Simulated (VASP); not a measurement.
# A VASP study of EuCd2Sb2 (r2SCAN + rVV10 + U): structure first, properties next, part 6 of 11

How well does r2SCAN + rVV10 + U reproduce what experiment finds for EuCd2Sb2? The cell is relaxed first, and properties follow on it. The start is a computed cell from the Materials Project.

VASP 6.6.1, plane waves and PAW; the level of theory is named at each step.

Still holding for the runs below: The cell holds one magnetic atom, so no antiferromagnetic order fits into it. The k-mesh is coarse for a metal. DFT+U on an f shell has many metastable occupations, and no search among them was made.

So far, gap on the k-mesh (eV): 0.202 in steps 2, 3 and 5.

## Step 6: Band structure (r2SCAN + rVV10 + U + SOC)

This step: r2SCAN with rVV10, DFT+U (Eu f 6 eV), spin-orbit coupling, spin-polarised from a ferromagnetic start; plane waves and PAW (Eu, Cd, Sb) (VASP 6.6.1).

The mesh alone shows little of the dispersion and can miss band extrema, so KPOINTS_OPT adds a path through the symmetry points after the self-consistent cycle. Spin-orbit coupling needs spinors and the noncollinear program, where each band holds one electron.

Contents of INCAR:

```
SYSTEM = EuCd2Sb2
PREC = Accurate
ENCUT = 450
EDIFF = 1E-06
NELM = 150
ISMEAR = 1
SIGMA = 0.2
LREAL = .FALSE.
ALGO = Normal
METAGGA = R2SCAN
LUSE_VDW = .TRUE.
IVDW_NL = 2
BPARAM = 11.95
CPARAM = 0.0093
LASPH = .TRUE.
LNONCOLLINEAR = .TRUE.
MAGMOM = 0 0 6.668 0 0 -0.009 0 0 -0.009 0 0 -0.026 0 0 -0.026
NBANDS = 62
GGA_COMPAT = .FALSE.
LSORBIT = .TRUE.
LORBMOM = .TRUE.
ISYM = -1
LDAU = .TRUE.
LDAUTYPE = 2
LDAUL = 3 -1 -1
LDAUU = 6 0 0
LDAUJ = 0 0 0
LDAUPRINT = 1
LMAXMIX = 6
AMIX = 0.2
BMIX = 1E-04
AMIX_MAG = 0.8
BMIX_MAG = 1E-04
LORBIT = 11
LWAVE = .FALSE.
LCHARG = .FALSE.
KPAR = 4
```

Contents of POSCAR:

```
EuCd2Sb2
1.0
    4.7192147267      0.0000000000      0.0000000000
   -2.3596073633      4.0869598392      0.0000000000
    0.0000000000      0.0000000000      7.7228826257
Eu Cd Sb
1 2 2
Direct
    0.0000000000      0.0000000000      0.0000000000
    0.6666666700      0.3333333300      0.3670511780
    0.3333333300      0.6666666700      0.6329488220
    0.6666666700      0.3333333300      0.7531574758
    0.3333333300      0.6666666700      0.2468425242
```

Contents of KPOINTS:

```
Automatic mesh
0
Gamma
5 5 3
0 0 0
```

Contents of KPOINTS_OPT:

```
Line mode
16
Line-mode
Reciprocal
  0.00000000   0.00000000   0.00000000 GAMMA
  0.50000000   0.00000000   0.00000000 M

  0.50000000   0.00000000   0.00000000 M
  0.33333333   0.33333333   0.00000000 K

  0.33333333   0.33333333   0.00000000 K
  0.00000000   0.00000000   0.00000000 GAMMA

  0.00000000   0.00000000   0.00000000 GAMMA
  0.00000000   0.00000000   0.50000000 A

  0.00000000   0.00000000   0.50000000 A
  0.50000000   0.00000000   0.50000000 L

  0.50000000   0.00000000   0.50000000 L
  0.33333333   0.33333333   0.50000000 H

  0.33333333   0.33333333   0.50000000 H
  0.00000000   0.00000000   0.50000000 A

  0.50000000   0.00000000   0.50000000 L
  0.50000000   0.00000000   0.00000000 M

  0.33333333   0.33333333   0.00000000 K
  0.33333333   0.33333333   0.50000000 H
```

PAW data sets: Eu, Cd and Sb (PBE family, release 64).

On the command line:

```
> mpirun -np 4 vasp_ncl
```

The log of the run:

```text
[... set-up lines as in an earlier step ...]
 entering main loop
       N       E                     dE             d eps       ncg     rms          rms(c)
Total rVV10 correction in eV:      1.6062078    65.9557333
Total rVV10 correction in eV:      1.6062078    65.9557333
Total rVV10 correction in eV:      1.6062078    65.9557333
Total rVV10 correction in eV:      1.6062078    65.9557333
DAV:   1     0.421594014130E+03    0.42159E+03   -0.18029E+04 13290   0.458E+03
DAV:   2    -0.119963859087E+02   -0.43359E+03   -0.41100E+03 16118   0.860E+02
DAV:   3    -0.124753099966E+03   -0.11276E+03   -0.10906E+03 14402   0.298E+02
DAV:   4    -0.136089793264E+03   -0.11337E+02   -0.11203E+02 16274   0.112E+02
DAV:   5    -0.138289198182E+03   -0.21994E+01   -0.21849E+01 18428   0.353E+01    0.598E+01
Total rVV10 correction in eV:      1.6067424    65.9557329
Total rVV10 correction in eV:      1.6067424    65.9557329
Total rVV10 correction in eV:      1.6067424    65.9557329
Total rVV10 correction in eV:      1.6067424    65.9557329
DAV:   6    -0.132378942117E+03    0.59103E+01   -0.14479E+01 15976   0.718E+01    0.484E+01
Total rVV10 correction in eV:      1.6185470    65.9557328
Total rVV10 correction in eV:      1.6185470    65.9557328
Total rVV10 correction in eV:      1.6185470    65.9557328
Total rVV10 correction in eV:      1.6185470    65.9557328
DAV:   7    -0.132869386895E+03   -0.49044E+00   -0.53811E+00 18576   0.383E+01    0.312E+01
Total rVV10 correction in eV:      1.6259663    65.9557328
Total rVV10 correction in eV:      1.6259663    65.9557328
Total rVV10 correction in eV:      1.6259663    65.9557328
Total rVV10 correction in eV:      1.6259663    65.9557328
DAV:   8    -0.132835329419E+03    0.34057E-01   -0.75932E-01 17720   0.165E+01    0.236E+01
Total rVV10 correction in eV:      1.6324015    65.9557328
Total rVV10 correction in eV:      1.6324015    65.9557328
Total rVV10 correction in eV:      1.6324015    65.9557328
Total rVV10 correction in eV:      1.6324015    65.9557328
DAV:   9    -0.132824833343E+03    0.10496E-01   -0.22578E-01 13902   0.102E+01    0.142E+01
Total rVV10 correction in eV:      1.6399967    65.9557328
Total rVV10 correction in eV:      1.6399967    65.9557328
Total rVV10 correction in eV:      1.6399967    65.9557328
Total rVV10 correction in eV:      1.6399967    65.9557328
DAV:  10    -0.132840834299E+03   -0.16001E-01   -0.14506E-01 16208   0.357E+00    0.107E+01
Total rVV10 correction in eV:      1.6449980    65.9557328
Total rVV10 correction in eV:      1.6449980    65.9557328
Total rVV10 correction in eV:      1.6449980    65.9557328
Total rVV10 correction in eV:      1.6449980    65.9557328
DAV:  11    -0.132854269053E+03   -0.13435E-01   -0.41997E-02 16982   0.350E+00    0.664E+00
Total rVV10 correction in eV:      1.6451484    65.9557328
Total rVV10 correction in eV:      1.6451484    65.9557328
Total rVV10 correction in eV:      1.6451484    65.9557328
Total rVV10 correction in eV:      1.6451484    65.9557328
DAV:  12    -0.132855724881E+03   -0.14558E-02   -0.17419E-02 16718   0.341E+00    0.502E+00
Total rVV10 correction in eV:      1.6445127    65.9557328
Total rVV10 correction in eV:      1.6445127    65.9557328
Total rVV10 correction in eV:      1.6445127    65.9557328
Total rVV10 correction in eV:      1.6445127    65.9557328
DAV:  13    -0.132856672976E+03   -0.94809E-03   -0.13750E-02 14636   0.947E-01    0.412E+00
Total rVV10 correction in eV:      1.6440476    65.9557328
Total rVV10 correction in eV:      1.6440476    65.9557328
Total rVV10 correction in eV:      1.6440476    65.9557328
Total rVV10 correction in eV:      1.6440476    65.9557328
DAV:  14    -0.132856585598E+03    0.87378E-04   -0.58396E-03 15844   0.621E-01    0.277E+00
Total rVV10 correction in eV:      1.6434336    65.9557328
Total rVV10 correction in eV:      1.6434336    65.9557328
Total rVV10 correction in eV:      1.6434336    65.9557328
Total rVV10 correction in eV:      1.6434336    65.9557328
DAV:  15    -0.132856405524E+03    0.18007E-03   -0.31947E-03 17092   0.126E+00    0.741E-01
Total rVV10 correction in eV:      1.6437791    65.9557328
Total rVV10 correction in eV:      1.6437791    65.9557328
Total rVV10 correction in eV:      1.6437791    65.9557328
Total rVV10 correction in eV:      1.6437791    65.9557328
DAV:  16    -0.132856526776E+03   -0.12125E-03   -0.12396E-03 14996   0.804E-01    0.521E-01
Total rVV10 correction in eV:      1.6440764    65.9557328
Total rVV10 correction in eV:      1.6440764    65.9557328
Total rVV10 correction in eV:      1.6440764    65.9557328
Total rVV10 correction in eV:      1.6440764    65.9557328
DAV:  17    -0.132856577845E+03   -0.51069E-04   -0.11339E-03 16204   0.333E-01    0.248E-01
Total rVV10 correction in eV:      1.6440788    65.9557328
Total rVV10 correction in eV:      1.6440788    65.9557328
Total rVV10 correction in eV:      1.6440788    65.9557328
Total rVV10 correction in eV:      1.6440788    65.9557328
DAV:  18    -0.132856618386E+03   -0.40541E-04   -0.80417E-04 11798   0.195E-01    0.104E-01
Total rVV10 correction in eV:      1.6440941    65.9557328
Total rVV10 correction in eV:      1.6440941    65.9557328
Total rVV10 correction in eV:      1.6440941    65.9557328
Total rVV10 correction in eV:      1.6440941    65.9557328
DAV:  19    -0.132856655306E+03   -0.36920E-04   -0.13239E-03 13438   0.272E-01    0.127E-01
Total rVV10 correction in eV:      1.6441538    65.9557328
Total rVV10 correction in eV:      1.6441538    65.9557328
Total rVV10 correction in eV:      1.6441538    65.9557328
Total rVV10 correction in eV:      1.6441538    65.9557328
DAV:  20    -0.132856654919E+03    0.38726E-06   -0.15928E-03 11246   0.232E-01    0.774E-02
Total rVV10 correction in eV:      1.6441951    65.9557328
Total rVV10 correction in eV:      1.6441951    65.9557328
Total rVV10 correction in eV:      1.6441951    65.9557328
Total rVV10 correction in eV:      1.6441951    65.9557328
DAV:  21    -0.132856641102E+03    0.13817E-04   -0.11668E-03 13224   0.231E-01    0.484E-02
Total rVV10 correction in eV:      1.6442015    65.9557328
Total rVV10 correction in eV:      1.6442015    65.9557328
Total rVV10 correction in eV:      1.6442015    65.9557328
Total rVV10 correction in eV:      1.6442015    65.9557328
DAV:  22    -0.132856625662E+03    0.15440E-04   -0.90211E-04 11376   0.176E-01    0.454E-02
Total rVV10 correction in eV:      1.6441950    65.9557328
Total rVV10 correction in eV:      1.6441950    65.9557328
Total rVV10 correction in eV:      1.6441950    65.9557328
Total rVV10 correction in eV:      1.6441950    65.9557328
DAV:  23    -0.132856612101E+03    0.13560E-04   -0.43110E-04 13280   0.154E-01    0.133E-02
Total rVV10 correction in eV:      1.6441918    65.9557328
Total rVV10 correction in eV:      1.6441918    65.9557328
Total rVV10 correction in eV:      1.6441918    65.9557328
Total rVV10 correction in eV:      1.6441918    65.9557328
DAV:  24    -0.132856604800E+03    0.73008E-05   -0.12736E-04 12182   0.774E-02    0.181E-02
Total rVV10 correction in eV:      1.6441916    65.9557328
Total rVV10 correction in eV:      1.6441916    65.9557328
Total rVV10 correction in eV:      1.6441916    65.9557328
Total rVV10 correction in eV:      1.6441916    65.9557328
DAV:  25    -0.132856610128E+03   -0.53280E-05   -0.56031E-05 14896   0.611E-02    0.329E-02
Total rVV10 correction in eV:      1.6441896    65.9557328
Total rVV10 correction in eV:      1.6441896    65.9557328
Total rVV10 correction in eV:      1.6441896    65.9557328
Total rVV10 correction in eV:      1.6441896    65.9557328
DAV:  26    -0.132856611775E+03   -0.16469E-05   -0.86920E-06  9736   0.243E-02    0.307E-02
Total rVV10 correction in eV:      1.6441893    65.9557328
Total rVV10 correction in eV:      1.6441893    65.9557328
Total rVV10 correction in eV:      1.6441893    65.9557328
Total rVV10 correction in eV:      1.6441893    65.9557328
DAV:  27    -0.132856612380E+03   -0.60488E-06   -0.36100E-06 10472   0.253E-02
Total rVV10 correction in eV:      1.6441651    65.9557328
Total rVV10 correction in eV:      1.6441651    65.9557328
Total rVV10 correction in eV:      1.6441651    65.9557328
Total rVV10 correction in eV:      1.6441651    65.9557328
Total rVV10 correction in eV:      1.6441892    65.9557328
Total rVV10 correction in eV:      1.6441892    65.9557328
Total rVV10 correction in eV:      1.6441892    65.9557328
Total rVV10 correction in eV:      1.6441892    65.9557328
   1 F= -.13285661E+03 E0= -.13285651E+03  d E =-.315479E-03  mag=     0.0132    -0.0035     6.9711
 Start KPOINTS_OPT (optional k-point list driver)
k-point batch [1-75\144]
       N       E                     dE             ncg
DAV:   1     0.247432731878E+05   -0.20850E+05    13470
DAV:   2    -0.112962980122E+05   -0.36040E+05    16174
DAV:   3    -0.187432782511E+05   -0.74470E+04    16770
DAV:   4    -0.194169584291E+05   -0.67368E+03    18498
DAV:   5    -0.195219016660E+05   -0.10494E+03    16982
DAV:   6    -0.195532201909E+05   -0.31319E+02    13014
DAV:   7    -0.195629648533E+05   -0.97447E+01    16660
DAV:   8    -0.195644484772E+05   -0.14836E+01    12740
DAV:   9    -0.195647748475E+05   -0.32637E+00    16366
DAV:  10    -0.195648785834E+05   -0.10374E+00    12742
DAV:  11    -0.195649109492E+05   -0.32366E-01    16360
DAV:  12    -0.195649224301E+05   -0.11481E-01    13254
DAV:  13    -0.195649261690E+05   -0.37389E-02    16418
DAV:  14    -0.195649277902E+05   -0.16212E-02    13510
DAV:  15    -0.195649283620E+05   -0.57181E-03    15566
DAV:  16    -0.195649286355E+05   -0.27342E-03    11726
DAV:  17    -0.195649287248E+05   -0.89286E-04     8676
DAV:  18    -0.195649287791E+05   -0.54336E-04     8238
DAV:  19    -0.195649287983E+05   -0.19244E-04     7218
DAV:  20    -0.195649288091E+05   -0.10728E-04     7230
DAV:  21    -0.195649288128E+05   -0.37204E-05     6454
DAV:  22    -0.195649288139E+05   -0.10799E-05     6026
DAV:  23    -0.195649288147E+05   -0.79467E-06     5978
k-point batch [76-144\144]
       N       E                     dE             ncg
DAV:   1     0.257090841296E+05   -0.58295E+05    12560
DAV:   2    -0.716624247130E+04   -0.32875E+05    14866
DAV:   3    -0.137157701971E+05   -0.65495E+04    15148
DAV:   4    -0.142899496516E+05   -0.57418E+03    17040
DAV:   5    -0.143884714940E+05   -0.98522E+02    16176
DAV:   6    -0.144123098762E+05   -0.23838E+02    11354
DAV:   7    -0.144219067587E+05   -0.95969E+01    15772
DAV:   8    -0.144231471722E+05   -0.12404E+01    11124
DAV:   9    -0.144234522929E+05   -0.30512E+00    15606
DAV:  10    -0.144235356990E+05   -0.83406E-01    11150
DAV:  11    -0.144235664252E+05   -0.30726E-01    15654
DAV:  12    -0.144235760418E+05   -0.96166E-02    11580
DAV:  13    -0.144235795899E+05   -0.35480E-02    15624
DAV:  14    -0.144235809615E+05   -0.13716E-02    11890
DAV:  15    -0.144235815071E+05   -0.54560E-03    14750
DAV:  16    -0.144235817386E+05   -0.23152E-03    10432
DAV:  17    -0.144235818183E+05   -0.79672E-04     7592
DAV:  18    -0.144235818631E+05   -0.44858E-04     7228
DAV:  19    -0.144235818803E+05   -0.17140E-04     6856
DAV:  20    -0.144235818888E+05   -0.85297E-05     6562
DAV:  21    -0.144235818912E+05   -0.24047E-05     5932
DAV:  22    -0.144235818922E+05   -0.99498E-06     5592
```

The job ended after 58 min (4 MPI ranks of Intel Xeon 6975P-C (Granite Rapids), shared host; peak memory 6.8 GiB; 3.9 h of CPU time).

(Continued in part 7 of 11.)

[Lines on the potential files, build, host, timing and source positions are cut from VASP's logs without a mark.]

[Logs are printed without paths, hosts, clocks, repeated set-up lines and the standing remarks that a program may print on its own settings, such as how far it seeks lower states.]

[Hosts, paths, dates, database ids (printed as entryN), source tags and the programs' standing remarks are cut or masked in the printed files.]

[A measured line is paired with the nearest computed mode of its activity, which favours agreement.]

[In band tables of VASP the shares of atoms and orbitals are scaled to a sum of 1 inside the atoms' spheres.]
